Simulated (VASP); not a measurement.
# A VASP study of CdSe (Cadmoselite) (r2SCAN + rVV10): structure first, properties next, part 7 of 8

How well does r2SCAN + rVV10 reproduce what experiment finds for CdSe (Cadmoselite)? The cell is relaxed first, and properties follow on it. The start is a cell from a database of measured crystal structures.

VASP 6.6.1, plane waves and PAW; the level of theory is named at each step.

So far, gap on the k-mesh (eV): step 3 (full relaxation (r2SCAN + rVV10)) 1.07; step 4 (second relaxation) 1.07; step 7 (total and projected DOS (r2SCAN + rVV10)) 1.08; step 9 (independent-particle dielectric function (r2SCAN + rVV10)) 1.08. The relaxed cell has a = 4.316, c = 7.045 Å (conventional setting).

The database entry behind the starting cell differs from later determinations by our own check (inner coordinate of an old entry), so it need not match the best structure at ambient conditions.

## Step 10: Band structure (r2SCAN + rVV10 + SOC)

This step: r2SCAN with rVV10, spin-orbit coupling; plane waves and PAW (Cd, Se) (VASP 6.6.1).

Levels along the symmetry lines show where the bands peak and cross; KPOINTS_OPT computes them in the converged potential. Spin-orbit coupling needs spinors and the noncollinear program, where each band holds one electron.

File INCAR:

```
SYSTEM = CdSe
PREC = Accurate
ENCUT = 400
EDIFF = 1E-06
NELM = 100
ISMEAR = 0
SIGMA = 0.05
LREAL = .FALSE.
ALGO = Normal
METAGGA = R2SCAN
LUSE_VDW = .TRUE.
IVDW_NL = 2
BPARAM = 11.95
CPARAM = 0.0093
LASPH = .TRUE.
LNONCOLLINEAR = .TRUE.
MAGMOM = 0 0 0 0 0 0 0 0 0 0 0 0
NBANDS = 48
GGA_COMPAT = .FALSE.
LSORBIT = .TRUE.
LORBIT = 11
LWAVE = .FALSE.
LCHARG = .FALSE.
KPAR = 4
```

File POSCAR:

```
CdSe
1.0
    4.3156289234      0.0000000000      0.0000000000
   -2.1578144617      3.7374442810      0.0000000000
    0.0000000000      0.0000000000      7.0446329691
Cd Se
2 2
Direct
    0.3333333333      0.6666666667      0.0046907969
    0.6666666667      0.3333333333      0.5046907969
    0.3333333333      0.6666666667      0.3803092031
    0.6666666667      0.3333333333      0.8803092031
```

File KPOINTS:

```
Automatic mesh
0
Gamma
5 5 3
0 0 0
```

File KPOINTS_OPT:

```
Line mode
16
Line-mode
Reciprocal
  0.00000000   0.00000000   0.00000000 GAMMA
  0.50000000   0.00000000   0.00000000 M

  0.50000000   0.00000000   0.00000000 M
  0.33333333   0.33333333   0.00000000 K

  0.33333333   0.33333333   0.00000000 K
  0.00000000   0.00000000   0.00000000 GAMMA

  0.00000000   0.00000000   0.00000000 GAMMA
  0.00000000   0.00000000   0.50000000 A

  0.00000000   0.00000000   0.50000000 A
  0.50000000   0.00000000   0.50000000 L

  0.50000000   0.00000000   0.50000000 L
  0.33333333   0.33333333   0.50000000 H

  0.33333333   0.33333333   0.50000000 H
  0.00000000   0.00000000   0.50000000 A

  0.50000000   0.00000000   0.50000000 L
  0.50000000   0.00000000   0.00000000 M

  0.33333333   0.33333333   0.00000000 K
  0.33333333   0.33333333   0.50000000 H
```

Potentials, in the order of the species: Cd and Se (PBE family, release 64).

Command:

```sh
> mpirun -np 4 vasp_ncl
```

The program printed:

```text
[... set-up lines as in an earlier step ...]
 entering main loop
       N       E                     dE             d eps       ncg     rms          rms(c)
Total rVV10 correction in eV:      1.1451387    44.2282166
Total rVV10 correction in eV:      1.1451387    44.2282166
Total rVV10 correction in eV:      1.1451387    44.2282166
Total rVV10 correction in eV:      1.1451387    44.2282166
DAV:   1     0.153936063456E+03    0.15394E+03   -0.15062E+04  1440   0.113E+03
DAV:   2    -0.672746293627E+02   -0.22121E+03   -0.21496E+03  1648   0.311E+02
DAV:   3    -0.803528976599E+02   -0.13078E+02   -0.13004E+02  1680   0.759E+01
DAV:   4    -0.804785522330E+02   -0.12565E+00   -0.12555E+00  1616   0.704E+00
DAV:   5    -0.804796965304E+02   -0.11443E-02   -0.11442E-02  1696   0.596E-01    0.841E+00
Total rVV10 correction in eV:      1.1542931    44.2282163
Total rVV10 correction in eV:      1.1542931    44.2282163
Total rVV10 correction in eV:      1.1542931    44.2282163
Total rVV10 correction in eV:      1.1542931    44.2282163
DAV:   6    -0.707424685787E+02    0.97372E+01   -0.71223E+00  1488   0.320E+01    0.107E+01
Total rVV10 correction in eV:      1.1591166    44.2282163
Total rVV10 correction in eV:      1.1591166    44.2282163
Total rVV10 correction in eV:      1.1591166    44.2282163
Total rVV10 correction in eV:      1.1591166    44.2282163
DAV:   7    -0.707018203138E+02    0.40648E-01   -0.52003E-01  1616   0.598E+00    0.800E+00
Total rVV10 correction in eV:      1.1723355    44.2282163
Total rVV10 correction in eV:      1.1723355    44.2282163
Total rVV10 correction in eV:      1.1723355    44.2282163
Total rVV10 correction in eV:      1.1723355    44.2282163
DAV:   8    -0.707151723489E+02   -0.13352E-01   -0.23788E-01  1512   0.505E+00    0.186E+00
Total rVV10 correction in eV:      1.1791989    44.2282163
Total rVV10 correction in eV:      1.1791989    44.2282163
Total rVV10 correction in eV:      1.1791989    44.2282163
Total rVV10 correction in eV:      1.1791989    44.2282163
DAV:   9    -0.707175975809E+02   -0.24252E-02   -0.40049E-02  1696   0.136E+00    0.359E-01
Total rVV10 correction in eV:      1.1794745    44.2282163
Total rVV10 correction in eV:      1.1794745    44.2282163
Total rVV10 correction in eV:      1.1794745    44.2282163
Total rVV10 correction in eV:      1.1794745    44.2282163
DAV:  10    -0.707173180935E+02    0.27949E-03   -0.34865E-03  1576   0.425E-01    0.184E-01
Total rVV10 correction in eV:      1.1793254    44.2282163
Total rVV10 correction in eV:      1.1793254    44.2282163
Total rVV10 correction in eV:      1.1793254    44.2282163
Total rVV10 correction in eV:      1.1793254    44.2282163
DAV:  11    -0.707171309475E+02    0.18715E-03   -0.18512E-03  1528   0.471E-01    0.732E-02
Total rVV10 correction in eV:      1.1790409    44.2282163
Total rVV10 correction in eV:      1.1790409    44.2282163
Total rVV10 correction in eV:      1.1790409    44.2282163
Total rVV10 correction in eV:      1.1790409    44.2282163
DAV:  12    -0.707171932717E+02   -0.62324E-04   -0.36437E-04  1488   0.143E-01    0.536E-02
Total rVV10 correction in eV:      1.1791174    44.2282163
Total rVV10 correction in eV:      1.1791174    44.2282163
Total rVV10 correction in eV:      1.1791174    44.2282163
Total rVV10 correction in eV:      1.1791174    44.2282163
DAV:  13    -0.707171843491E+02    0.89225E-05   -0.33844E-05  1656   0.648E-02    0.222E-02
Total rVV10 correction in eV:      1.1792390    44.2282163
Total rVV10 correction in eV:      1.1792390    44.2282163
Total rVV10 correction in eV:      1.1792390    44.2282163
Total rVV10 correction in eV:      1.1792390    44.2282163
DAV:  14    -0.707171872778E+02   -0.29287E-05   -0.40877E-05  1520   0.653E-02    0.138E-02
Total rVV10 correction in eV:      1.1792119    44.2282163
Total rVV10 correction in eV:      1.1792119    44.2282163
Total rVV10 correction in eV:      1.1792119    44.2282163
Total rVV10 correction in eV:      1.1792119    44.2282163
DAV:  15    -0.707171856257E+02    0.16522E-05   -0.56794E-06  1560   0.316E-02    0.915E-04
Total rVV10 correction in eV:      1.1792068    44.2282163
Total rVV10 correction in eV:      1.1792068    44.2282163
Total rVV10 correction in eV:      1.1792068    44.2282163
Total rVV10 correction in eV:      1.1792068    44.2282163
DAV:  16    -0.707171856437E+02   -0.18025E-07   -0.11874E-07   824   0.298E-03
Total rVV10 correction in eV:      1.1791988    44.2282163
Total rVV10 correction in eV:      1.1791988    44.2282163
Total rVV10 correction in eV:      1.1791988    44.2282163
Total rVV10 correction in eV:      1.1791988    44.2282163
Total rVV10 correction in eV:      1.1792018    44.2282163
Total rVV10 correction in eV:      1.1792018    44.2282163
Total rVV10 correction in eV:      1.1792018    44.2282163
Total rVV10 correction in eV:      1.1792018    44.2282163
   1 F= -.70717186E+02 E0= -.70717186E+02  d E =-.785277E-14  mag=     0.0000     0.0000     0.0000
 Start KPOINTS_OPT (optional k-point list driver)
k-point batch [1-15\144]
       N       E                     dE             ncg
DAV:   1     0.448656333145E+03   -0.46054E+04     1456
DAV:   2    -0.292554716576E+04   -0.33742E+04     1640
DAV:   3    -0.311457966160E+04   -0.18903E+03     1744
DAV:   4    -0.311638389316E+04   -0.18042E+01     1632
DAV:   5    -0.311640183702E+04   -0.17944E-01     1712
DAV:   6    -0.311640217132E+04   -0.33430E-03     1648
DAV:   7    -0.311640218032E+04   -0.90008E-05     1480
DAV:   8    -0.311640218061E+04   -0.28608E-06     1104
[...]
k-point batch [136-144\144]
       N       E                     dE             ncg
DAV:   1     0.594108321299E+04   -0.86915E+04      864
DAV:   2     0.400395776359E+04   -0.19371E+04      992
DAV:   3     0.390180595226E+04   -0.10215E+03     1040
DAV:   4     0.390099326820E+04   -0.81268E+00      880
DAV:   5     0.390098788815E+04   -0.53800E-02      968
DAV:   6     0.390098781883E+04   -0.69318E-04      912
DAV:   7     0.390098781741E+04   -0.14239E-05      816
DAV:   8     0.390098781737E+04   -0.41223E-07      608
```

Wall time 23 min (4 MPI ranks of AMD EPYC 7R43, shared host); peak memory 2.5 GiB; 1.5 h of CPU time.

Parts of OUTCAR (step 10):

```text
   k-points           NKPTS =     15   k-points in BZ     NKDIM =     15   number of bands    NBANDS=     48

   NELECT =      36.0000    total number of electrons

 E-fermi :   0.9255

 k-point     1 :       0.0000    0.0000    0.0000
  band No.  band energies     occupation
    ...
     32       0.3078      1.00000
     33       0.6472      1.00000
     34       0.6472      1.00000
     35       0.6776      1.00000
     36       0.6776      1.00000
     37       1.6342      0.00000
     38       1.6342      0.00000
     39       3.1822      0.00000
     40       3.1822      0.00000
     41       6.7132      0.00000
    ...

  Total        0.0162027      0.0162027     -0.0331491      0.0000000      0.0000000      0.0000000
  in kB        0.2284650      0.2284650     -0.4674180      0.0000000      0.0000000      0.0000000
  external PRESSURE =      -0.0034960 kB  Pullay stress =       0.0000000 kB

 POSITION                                       TOTAL-FORCE (eV/Angst)
 -----------------------------------------------------------------------------------
     -0.00000      2.49163      0.03304         0.000000      0.000000      0.005307
      2.15781      1.24581      3.55536        -0.000000      0.000000      0.005307
     -0.00000      2.49163      2.67914         0.000000     -0.000000     -0.005307
      2.15781      1.24581      6.20146        -0.000000      0.000000     -0.005307
 -----------------------------------------------------------------------------------
    total drift:                               -0.000000      0.000000      0.008144

  FREE ENERGIE OF THE ION-ELECTRON SYSTEM (eV)
  ---------------------------------------------------
  free  energy   TOTEN  =       -70.7171856437 eV

  energy  without entropy=      -70.7171856437  energy(sigma->0) =      -70.71718564

 Spin-Orbit-Coupling matrix elements
 Ion:    1  E_soc:     -0.0552701
 Ion:    2  E_soc:     -0.0552701
 Ion:    3  E_soc:     -0.0368594
 Ion:    4  E_soc:     -0.0368594

 magnetization (x)
# of ion       s       p       d       tot
------------------------------------------
    1        0.000   0.000   0.000   0.000
    2       -0.000   0.000  -0.000  -0.000
    3        0.000  -0.000   0.000  -0.000
    4        0.000   0.000  -0.000   0.000
--------------------------------------------------
tot          0.000   0.000  -0.000   0.000

 magnetization (y)
# of ion       s       p       d       tot
------------------------------------------
    1        0.000   0.000   0.000   0.000
    2        0.000   0.000   0.000   0.000
    3        0.000   0.000   0.000   0.000
    4        0.000   0.000   0.000   0.000
--------------------------------------------------
tot          0.000   0.000   0.000   0.000

 magnetization (z)
# of ion       s       p       d       tot
------------------------------------------
    1        0.000   0.000   0.000   0.000
    2        0.000   0.000  -0.000  -0.000
    3        0.000  -0.000   0.000  -0.000
    4        0.000  -0.000   0.000  -0.000
--------------------------------------------------
tot          0.000  -0.000   0.000   0.000

[... 7 parts as in an earlier step ...]

[... 9 further parts left out ...]
```

This step gave:

```
SCF cycles                        : 16
bands                             : 48
irreducible k-points              : 15
free energy (TOTEN)               : -70.7172 eV
Fermi energy                      : 0.9255 eV
pressure                          : -3.50e-4 GPa
least gap on mesh and path        : 0.9566 eV
least direct gap on mesh and path : 0.9566 eV
```

On-site spin-orbit energy by atom:

```csv
atom,on-site spin-orbit energy (eV)
Cd1,-0.0553
Cd2,-0.0553
Se3,-0.0369
Se4,-0.0369
```

Electronic bands along the path, in eV, zero at the valence-band top; v1 is the highest filled band, c1 the lowest empty one:

```csv
point,v4,v3,v2,v1,c1,c2,c3,c4
Γ,-0.03,-0.03,0.00,0.00,0.96,0.96,2.50,2.50
0.47 of the way,-0.64,-0.63,-0.41,-0.38,2.74,2.75,3.71,3.75
M,-1.47,-1.47,-0.86,-0.86,3.48,3.48,3.56,3.56
0.53 of the way,-1.68,-1.61,-1.42,-1.38,4.25,4.29,4.58,4.61
K,-2.03,-2.00,-1.78,-1.78,4.30,4.30,4.95,5.13
0.53 of the way,-0.81,-0.81,-0.62,-0.59,3.14,3.15,4.25,4.31
Γ,-0.03,-0.03,0.00,0.00,0.96,0.96,2.50,2.50
0.53 of the way,-0.36,-0.36,-0.14,-0.14,2.02,2.02,2.61,2.61
A,-0.40,-0.40,-0.40,-0.40,2.66,2.66,2.66,2.66
0.47 of the way,-0.97,-0.97,-0.96,-0.96,3.63,3.63,3.66,3.66
L,-1.40,-1.40,-1.40,-1.40,3.16,3.16,3.16,3.16
0.47 of the way,-1.34,-1.34,-1.27,-1.27,3.63,3.63,3.68,3.68
H,-1.28,-1.28,-1.22,-1.22,4.03,4.03,4.09,4.09
0.47 of the way,-1.42,-1.42,-1.31,-1.31,3.96,3.96,4.03,4.03
A,-0.40,-0.40,-0.40,-0.40,2.66,2.66,2.66,2.66
jump to L,-1.40,-1.40,-1.40,-1.40,3.16,3.16,3.16,3.16
0.53 of the way,-1.31,-1.31,-1.01,-1.01,3.06,3.06,3.57,3.57
M,-1.47,-1.47,-0.86,-0.86,3.48,3.48,3.56,3.56
jump to K,-2.03,-2.00,-1.78,-1.78,4.30,4.30,4.95,5.13
0.47 of the way,-1.70,-1.67,-1.63,-1.63,4.56,4.66,4.68,4.68
H,-1.28,-1.28,-1.22,-1.22,4.03,4.03,4.09,4.09
```

Of the projections kept (Cd, Se), the largest for each band there; the rest of the weight can lie on other orbitals:

```csv
point,v4,v3,v2,v1,c1,c2,c3,c4
Γ,Se 0.82,Se 0.82,Se 0.82,Se 0.82,Cd 0.58,Cd 0.58,Cd 0.68,Cd 0.68
M,Se 0.77,Se 0.77,Se 0.80,Se 0.80,Cd 0.59,Cd 0.59,Cd 0.64,Cd 0.64
K,Se 0.76,Se 0.76,Se 0.77,Se 0.77,Cd 0.64,Cd 0.64,Se 0.54,Se 0.56
Γ,Se 0.82,Se 0.82,Se 0.82,Se 0.82,Cd 0.58,Cd 0.58,Cd 0.68,Cd 0.68
A,Se 0.81,Se 0.81,Se 0.81,Se 0.81,Cd 0.53,Cd 0.53,Cd 0.53,Cd 0.53
L,Se 0.79,Se 0.79,Se 0.79,Se 0.79,Cd 0.65,Cd 0.65,Cd 0.65,Cd 0.65
```

The gap moves by -0.12 eV against r2SCAN with rVV10, which ran on another mesh.

The path shows a direct gap of 0.96 eV (valence top at Γ, conduction bottom at Γ).

## Step 11: Starting orbitals for the hybrid

This step: r2SCAN; plane waves and PAW (Cd, Se) (VASP 6.6.1).

A hybrid converges badly from random orbitals, so a cheap semilocal run writes a WAVECAR on the same mesh first.

File INCAR:

```
SYSTEM = CdSe
PREC = Accurate
ENCUT = 400
EDIFF = 1E-05
NELM = 100
ISMEAR = 0
SIGMA = 0.05
LREAL = .FALSE.
ALGO = Normal
METAGGA = R2SCAN
LASPH = .TRUE.
NBANDS = 24
LORBIT = 11
LWAVE = .TRUE.
LCHARG = .FALSE.
KPAR = 4
```

POSCAR is that of step 10.

File KPOINTS:

```
Automatic mesh
0
Gamma
4 4 2
0 0 0
```

Command:

```sh
> mpirun -np 4 vasp_std
```

The program printed:

```text
[banner, memory and clock lines left out]
running    4 mpi-ranks, on    1 nodes
 distrk:  each k-point on    1 cores,    4 groups
 distr:  one band on    1 cores,    1 groups

 POSCAR found type information on POSCAR CdSe
 POSCAR found :  2 types and       4 ions
 [... a notice as in an earlier step ...]

 LDA part: xc-table for (None), standard interpolation
 POSCAR, INCAR and KPOINTS ok, starting setup
 FFT: planning ... GRIDC
 FFT: planning ... GRID_SOFT
 FFT: planning ... GRID
 WAVECAR not read
 entering main loop
       N       E                     dE             d eps       ncg     rms          rms(c)
DAV:   1     0.145582402497E+03    0.14558E+03   -0.15381E+04   384   0.112E+03
DAV:   2    -0.712817705274E+02   -0.21686E+03   -0.21202E+03   456   0.304E+02
DAV:   3    -0.814707467211E+02   -0.10189E+02   -0.10161E+02   472   0.684E+01
DAV:   4    -0.815318723135E+02   -0.61126E-01   -0.61121E-01   408   0.527E+00
DAV:   5    -0.815323329505E+02   -0.46064E-03   -0.46061E-03   488   0.410E-01    0.825E+00
DAV:   6    -0.718057532673E+02    0.97266E+01   -0.70935E+00   392   0.315E+01    0.106E+01
DAV:   7    -0.717607644804E+02    0.44989E-01   -0.47043E-01   432   0.570E+00    0.795E+00
DAV:   8    -0.717714868109E+02   -0.10722E-01   -0.26005E-01   416   0.508E+00    0.166E+00
DAV:   9    -0.717760230132E+02   -0.45362E-02   -0.39526E-02   448   0.131E+00    0.279E-01
DAV:  10    -0.717757549151E+02    0.26810E-03   -0.30755E-03   416   0.441E-01    0.153E-01
DAV:  11    -0.717758350102E+02   -0.80095E-04   -0.19601E-03   400   0.434E-01    0.717E-02
DAV:  12    -0.717758567053E+02   -0.21695E-04   -0.10454E-04   480   0.101E-01    0.449E-02
DAV:  13    -0.717758536996E+02    0.30057E-05   -0.47804E-05   424   0.678E-02
   1 F= -.71775854E+02 E0= -.71775854E+02  d E =-.231268E-13
 writing wavefunctions
```

Elapsed: 43 s, on 4 MPI ranks; peak memory 0.64 GiB.

Parts of OUTCAR (step 11):

```text
   k-points           NKPTS =      8   k-points in BZ     NKDIM =      8   number of bands    NBANDS=     24

   NELECT =      36.0000    total number of electrons

 E-fermi :   0.8319

 k-point     1 :       0.0000    0.0000    0.0000
  band No.  band energies     occupation
    ...
     14      -0.1785      2.00000
     15      -0.1785      2.00000
     16       0.5322      2.00000
     17       0.5817      2.00000
     18       0.5817      2.00000
     19       1.7046      0.00000
     20       3.2375      0.00000
     21       6.9541      0.00000
     22       6.9541      0.00000
     23       7.2497      0.00000
    ...

  Total        0.6509466      0.6509466      0.4409073      0.0000000      0.0000000      0.0000000
  in kB        9.1786482      9.1786482      6.2169980      0.0000000      0.0000000      0.0000000
  external PRESSURE =       8.1914314 kB  Pullay stress =       0.0000000 kB

 POSITION                                       TOTAL-FORCE (eV/Angst)
 -----------------------------------------------------------------------------------
     -0.00000      2.49163      0.03304         0.000000     -0.000000      0.015586
      2.15781      1.24581      3.55536        -0.000000      0.000000      0.015586
     -0.00000      2.49163      2.67914        -0.000000      0.000000     -0.015586
      2.15781      1.24581      6.20146        -0.000000     -0.000000     -0.015586
 -----------------------------------------------------------------------------------
    total drift:                               -0.000000      0.000000      0.007832

  FREE ENERGIE OF THE ION-ELECTRON SYSTEM (eV)
  ---------------------------------------------------
  free  energy   TOTEN  =       -71.7758536996 eV

  energy  without entropy=      -71.7758536996  energy(sigma->0) =      -71.77585370

[... 7 parts as in an earlier step ...]

[... 9 further parts left out ...]
```

Numbers from this step:

| Quantity | Value |
| --- | --- |
| SCF cycles | 13 |
| bands | 24 |
| irreducible k-points | 8 |
| free energy (TOTEN) | -71.7759 eV |
| Fermi energy | 0.8319 eV |
| pressure | 0.8191 GPa |
| gap on the k-mesh | 1.123 eV |
| least direct gap on the k-mesh | 1.123 eV |

The run ends at a pressure of 0.82 GPa, with forces up to 0.016 eV/Å.

(Part 7 of 8 ends here.)

[Lines on the potential files, build, host, timing and source positions are cut from VASP's logs without a mark.]

[Logs are printed without paths, hosts, clocks, repeated set-up lines and the standing remarks that a program may print on its own settings, such as how far it seeks lower states.]

[Hosts, paths, dates, database ids (printed as entryN), source tags and the programs' standing remarks are cut or masked in the printed files.]

[A measured line is paired with the nearest computed mode of its activity, which favours agreement.]

[In band tables of VASP the shares of atoms and orbitals are scaled to a sum of 1 inside the atoms' spheres.]
